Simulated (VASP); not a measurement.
Input of a VASP 6.6.1 run:

File INCAR:

```
PREC = Accurate
ENCUT = 520
EDIFF = 1E-6
ISMEAR = 0
SIGMA = 0.05
LREAL = False
LASPH = True
NELM = 100
ALGO = Normal
ISIF = 2
LWAVE = False
LCHARG = False
GGA = PE
NBANDS = 19
```

File KPOINTS:

```
Automatic mesh
0
Gamma
  6 6 6
```

File POSCAR:

```
CsCaH3
1.0
    4.6211860000      0.0000000000      0.0000000000
    0.0000000000      4.6211860000      0.0000000000
    0.0000000000      0.0000000000      4.6211860000
Cs Ca H
1 1 3
Direct
    0.0000000000      0.0000000000      0.0000000000
    0.5000000000      0.5000000000      0.5000000000
    0.5000000000      0.0000000000      0.5000000000
    0.0000000000      0.5000000000      0.5000000000
    0.5000000000      0.5000000000      0.0000000000
```

Potentials or basis: VASP PAW PBE potentials, release 64 (Cs_sv, Ca_sv, H).

Run with:

```bash
$ cat potpaw_PBE.64/Cs_sv/POTCAR potpaw_PBE.64/Ca_sv/POTCAR potpaw_PBE.64/H/POTCAR > POTCAR
$ mpirun -np 1 vasp_std > vasp.out
```

Question: Estimate the band gap on the k mesh.

Answer: 3.14 eV, direct.

Question: What does it give for the pressure?

Answer: 0.1 GPa.

Caveat: spin-orbit coupling is left out, which moves the levels of the heavy elements. PBE gaps usually lie below the measured ones, often by a third to a half.

The PBE single point behind this (5 atoms in its input) took 48 s of wall time on one MPI rank of AMD EPYC 7R43 (Zen 3). The host was shared, so the time is rough.
